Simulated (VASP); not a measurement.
# SrPd2 (Fd-3m) in VASP: notebook, part 2 of 2

VASP 6.6.1. Earlier steps stand in the parts before.

### Step 4. Single point, r2SCAN

This run uses another cell than the first one, of 21.47 Å³/atom.

POSCAR reads:

```
SrPd2
1.0
    0.0000000000      4.0083952500      4.0083952500
    4.0083952500      0.0000000000      4.0083952500
    4.0083952500      4.0083952500      0.0000000000
Sr Pd
2 4
Direct
    0.0000000000      0.0000000000      0.0000000000
    0.2500000000      0.2500000000      0.2500000000
    0.6250000000      0.6250000000      0.6250000000
    0.1250000000      0.6250000000      0.6250000000
    0.6250000000      0.6250000000      0.1250000000
    0.6250000000      0.1250000000      0.6250000000
```

INCAR.step1 reads:

```
PREC = Accurate
ENCUT = 520
ISMEAR = -1
SIGMA = 0.1
LREAL = F
LASPH = T
NELM = 100
NBANDS = 39
GGA = PE
ALGO = Normal
EDIFF = 1E-4
LWAVE = T
LCHARG = F
```

INCAR.step2 reads:

```
PREC = Accurate
ENCUT = 520
EDIFF = 1E-6
ISMEAR = -1
SIGMA = 0.1
LREAL = F
LASPH = T
NELM = 100
ALGO = Normal
ISIF = 2
LWAVE = F
LCHARG = F
METAGGA = R2SCAN
LMIXTAU = T
NBANDS = 39
ISTART = 1
```

KPOINTS reads:

```
Automatic mesh
0
Gamma
  8 8 8
```

Potentials or basis: VASP PAW PBE potentials, release 64 (Sr_sv, Pd).

Run with:

```sh
$ cat potpaw_PBE.64/Sr_sv/POTCAR potpaw_PBE.64/Pd/POTCAR > POTCAR
$ cp INCAR.step1 INCAR
$ mpirun -np 1 vasp_std > vasp.out
$ cp INCAR.step2 INCAR
$ mpirun -np 1 vasp_std > vasp.out
```

OUTCAR:

```text
PREC = Accurate
   ENCUT = 520
   EDIFF = 1E-6
   ISMEAR = -1
   LREAL = F
   LASPH = T
   NELM = 100
   ISIF = 2
   METAGGA = R2SCAN
   ISTART = 1

 ion  position               nearest neighbor table
   1  0.000  0.000  0.000-   5 3.32   6 3.32   4 3.32   5 3.32   4 3.32   6 3.32   3 3.32   3 3.32
                             3 3.32   4 3.32   5 3.32   6 3.32   2 3.47   2 3.47   2 3.47   2 3.47
   2  0.250  0.250  0.250-   4 3.32   6 3.32   4 3.32   5 3.32   5 3.32   6 3.32   3 3.32   6 3.32
                             3 3.32   3 3.32   4 3.32   5 3.32   1 3.47   1 3.47   1 3.47   1 3.47
   3  0.625  0.625  0.625-   4 2.83   5 2.83   6 2.83   5 2.83   6 2.83   4 2.83   1 3.32   2 3.32
                             1 3.32   2 3.32   1 3.32   2 3.32
   4  0.125  0.625  0.625-   3 2.83   5 2.83   6 2.83   3 2.83   5 2.83   6 2.83   2 3.32   1 3.32
                             2 3.32   1 3.32   1 3.32   2 3.32
   5  0.625  0.625  0.125-   3 2.83   3 2.83   4 2.83   6 2.83   6 2.83   4 2.83   1 3.32   2 3.32
                             1 3.32   2 3.32   1 3.32   2 3.32
   6  0.625  0.125  0.625-   3 2.83   5 2.83   3 2.83   4 2.83   5 2.83   4 2.83   1 3.32   2 3.32
                             1 3.32   2 3.32   1 3.32   2 3.32

  LATTYP: Found a face centered cubic cell.
 ALAT       =     8.0167905000

  Lattice vectors:

 A1 = (   0.0000000000,   4.0083952500,   4.0083952500)
 A2 = (   4.0083952500,   0.0000000000,   4.0083952500)
 A3 = (   4.0083952500,   4.0083952500,   0.0000000000)

Analysis of symmetry for initial positions (statically):
=====================================================================
 Subroutine PRICEL returns:
 Original cell was already a primitive cell.

 Routine SETGRP: Setting up the symmetry group for a
 face centered cubic supercell.

 Subroutine GETGRP returns: Found 48 space group operations
 (whereof 24 operations were pure point group operations)
 out of a pool of 48 trial point group operations.

The static configuration has the point symmetry T_d .
 The point group associated with its full space group is O_h .

Analysis of symmetry for dynamics (positions and initial velocities):
=====================================================================
 Subroutine PRICEL returns:
 Original cell was already a primitive cell.

 Routine SETGRP: Setting up the symmetry group for a
 face centered cubic supercell.

 Subroutine GETGRP returns: Found 48 space group operations
 (whereof 24 operations were pure point group operations)
 out of a pool of 48 trial point group operations.

The dynamic configuration has the point symmetry T_d .
 The point group associated with its full space group is O_h .

 Subroutine INISYM returns: Found 48 space group operations
 (whereof 24 operations are pure point group operations),
 and found     1 'primitive' translations

----------------------------------------------------------------------------------------

                                     Primitive cell

  volume of cell :     128.8076

  direct lattice vectors                    reciprocal lattice vectors
     0.000000000  4.008395250  4.008395250    -0.124738198  0.124738198  0.124738198
     4.008395250  0.000000000  4.008395250     0.124738198 -0.124738198  0.124738198
     4.008395250  4.008395250  0.000000000     0.124738198  0.124738198 -0.124738198

  length of vectors
[... 31 lines left out ...]
     0.015592275 -0.015592275  0.015592275     0.000000000  0.125000000  0.000000000
     0.015592275  0.015592275 -0.015592275     0.000000000  0.000000000  0.125000000

  Length of vectors
     0.027006612  0.027006612  0.027006612

  Shift w.r.t. Gamma in fractional coordinates (k-lattice)
     0.000000000  0.000000000  0.000000000

 Subroutine IBZKPT returns following result:
 ===========================================

 Found     29 irreducible k-points:

 Following reciprocal coordinates:
            Coordinates               Weight
  0.000000  0.000000  0.000000      1.000000
  0.125000  0.000000  0.000000      8.000000
  0.250000  0.000000  0.000000      8.000000
  0.375000  0.000000  0.000000      8.000000
  0.500000  0.000000  0.000000      4.000000
  0.125000  0.125000  0.000000      6.000000
[... 16 lines left out ...]
  0.500000  0.250000  0.125000     48.000000
 -0.375000  0.250000  0.125000     24.000000
 [... further k-points ...]
   k-points           NKPTS =     29   k-points in BZ     NKDIM =     29   number of bands    NBANDS=     39
   number of dos      NEDOS =    301   number of ions     NIONS =      6
   total plane-waves  NPLWV =  74088
   dimension x,y,z NGX =    42 NGY =   42 NGZ =   42
   dimension x,y,z NGXF=    84 NGYF=   84 NGZF=   84
   ions per type =               2   4
   NGX,Y,Z   is equivalent  to a cutoff of  12.32, 12.32, 12.32 a.u.
   NGXF,Y,Z  is equivalent  to a cutoff of  24.63, 24.63, 24.63 a.u.
 SYSTEM =  unknown system
   PREC   = accura    normal or accurate (medium, high low for compatibility)
   ISTART =      1    job   : 0-new  1-cont  2-samecut
   ICHARG =      0    charge: 1-file 2-atom 10-const
   ISPIN  =      1    spin polarized calculation?
   LNONCOLLINEAR =      F non collinear calculations
   LSORBIT =      F    spin-orbit coupling
   LASPH  =      T    aspherical Exc in radial PAW
   ENCUT  =  520.0 eV  38.22 Ry    6.18 a.u.  10.54 10.54 10.54*2*pi/ulx,y,z
   NELM   =    100;   NELMIN=  2; NELMDL=  0     # of ELM steps
   EDIFF  = 0.1E-05   stopping-criterion for ELM
   LREAL  =      F    real-space projection
[... 7 lines left out ...]
   TEBEG  =    0.0;   TEEND  =   0.0 temperature during run
   PSTRESS=    0.0 pullay stress
   NELECT =      60.0000    total number of electrons
   NUPDOWN=      -1.0000    fix difference up-down
   EMIN   =  10.00;   EMAX   =-10.00  energy-range for DOS
   EFERMI =   0.00;   METHOD = LEGACY
   ISMEAR =    -1;   SIGMA  =   0.10  broadening in eV -4-tet -1-fermi 0-gaus
   EFERMI_NEDOS =   21; number of points for ismear=-14 and -15
   IALGO  =     38    algorithm
   IMIX   =      4    mixing-type and parameters
     AMIX     =   0.40;   BMIX     =  1.00
     AMIX_MAG =   1.60;   BMIX_MAG =  1.00
  volume/ion in A,a.u.               =      21.47       144.87
  Fermi-wavevector in a.u.,A,eV,Ry     =   1.269048  2.398153 21.911949  1.610483
  Thomas-Fermi vector in A             =   2.402110
   LORBIT       =      0    0 simple, 1 ext, 2 COOP (PROOUT), +10 PAW based schemes
   METAGGA = R2SCAN    functional components
   LHFCALC =     F    Hartree Fock is set to
   AEXX    =    0.0000 exact exchange contribution
   IVDW    =     0    specifies the selected vdW correction
   LEPSILON=     F    determine dielectric tensor
   LRPA    =     F    only Hartree local field effects (RPA)
 non-spin polarized calculation
  energy-cutoff  :      520.00
  volume of cell :      128.81
 maximum number of plane-waves:      3501
   NGX = 21   NGY = 21   NGZ = 21

 number of electron      59.9999990 magnetization

 Free energy of the ion-electron system (eV)
  ---------------------------------------------------
  ext. energy  EPLUGINS =         0.00000000
  ---------------------------------------------------
  free energy    TOTEN  =      -125.93397199 eV

  energy without entropy =     -125.85654688  energy(sigma->0) =     -125.89525944

 E-fermi :   5.9933     XC(G=0): -11.5540

 val. band max:        5.9594837540   @ k =  -0.2500   0.3750   0.1250
 cond. band min:       6.0028369868   @ k =  -0.3750   0.2500   0.0000
 fundamental gap:      0.0433532328
 Fermi energy:         5.9932769795

 k-point     1 :       0.0000    0.0000    0.0000
  band No.  band energies     occupation
      1     -30.9812      2.00000
      2     -30.8554      2.00000
      3     -12.5585      2.00000
      4     -12.5585      2.00000
      5     -12.5585      2.00000
      6     -12.2085      2.00000
[... 997 lines left out ...]
     38      10.0043      0.00000
     39      11.2312      0.00000

 [... further k-points ...]
[... 5 lines left out ...]
  --------------------------------------------------------------------------------------
  -------------------------------------------------------------------------------------
  Total       -3.5566238     -3.5566238     -3.5566238      0.0000000      0.0000000     -0.0000000
  in kB      -44.2391634    -44.2391634    -44.2391634      0.0000000      0.0000000     -0.0000000
  external PRESSURE =     -44.2391634 kB  Pullay stress =       0.0000000 kB

 VOLUME and BASIS-vectors are now :
 -----------------------------------------------------------------------------
  energy-cutoff  :      520.00
  volume of cell :      128.81
      direct lattice vectors                 reciprocal lattice vectors
     0.000000000  4.008395250  4.008395250    -0.124738198  0.124738198  0.124738198
     4.008395250  0.000000000  4.008395250     0.124738198 -0.124738198  0.124738198
     4.008395250  4.008395250  0.000000000     0.124738198  0.124738198 -0.124738198

 POSITION                                       TOTAL-FORCE (eV/Angst)
 -----------------------------------------------------------------------------------
      0.00000      0.00000      0.00000         0.000000      0.000000      0.000000
      2.00420      2.00420      2.00420        -0.000000     -0.000000     -0.000000
      5.01049      5.01049      5.01049         0.000000     -0.000000      0.000000
      5.01049      3.00630      3.00630         0.000000     -0.000000      0.000000
      3.00630      3.00630      5.01049         0.000000     -0.000000      0.000000
      3.00630      5.01049      3.00630         0.000000     -0.000000      0.000000
 -----------------------------------------------------------------------------------
    total drift:                                0.000000      0.000000      0.000000

  FREE ENERGIE OF THE ION-ELECTRON SYSTEM (eV)
  ---------------------------------------------------
  free  energy   TOTEN  =      -125.9339719926 eV

  energy  without entropy=     -125.8565468813  energy(sigma->0) =     -125.89525944
```

Wall time 4.8 min (1 thread of Intel Xeon 6975P-C (Granite Rapids), shared host); peak memory 0.36 GiB.

Results:

| Quantity | Value |
| --- | --- |
| Free energy | -125.9340 eV |
| Pressure | -4.4 GPa |
| Band gap on the k mesh | zero (bands 30 and 31 overlap by 0.81 eV) |

Caveat: the cell stands under tension; the PAW data sets were made with another functional, which shifts forces and pressure a little.

### Step 5. The runs side by side

```csv
cell,gap on the mesh (eV),pressure (GPa)
"a = 5.597 Å, angles 60.0°, 6 atoms",none,-1.5
"a = 5.633 Å, angles 60.0°, 6 atoms",none,-3.1
"a = 5.669 Å, angles 60.0°, 6 atoms",none,-4.4
```

Alike in all rows: task single point; level r2SCAN; potentials or basis VASP PAW PBE potentials, release 64 (Sr_sv, Pd); no spin polarisation; k mesh 8 × 8 × 8; cutoff (eV) 520; smearing fermi-dirac 0.1 eV.

Caveats: the PAW data sets were made with another functional, which shifts forces and pressure a little; the cell stands under tension (at least some runs).

Absolute energies hang on the potentials; compare differences alone.

The gap in the log of VASP goes by the Fermi energy; the results here count the filled bands.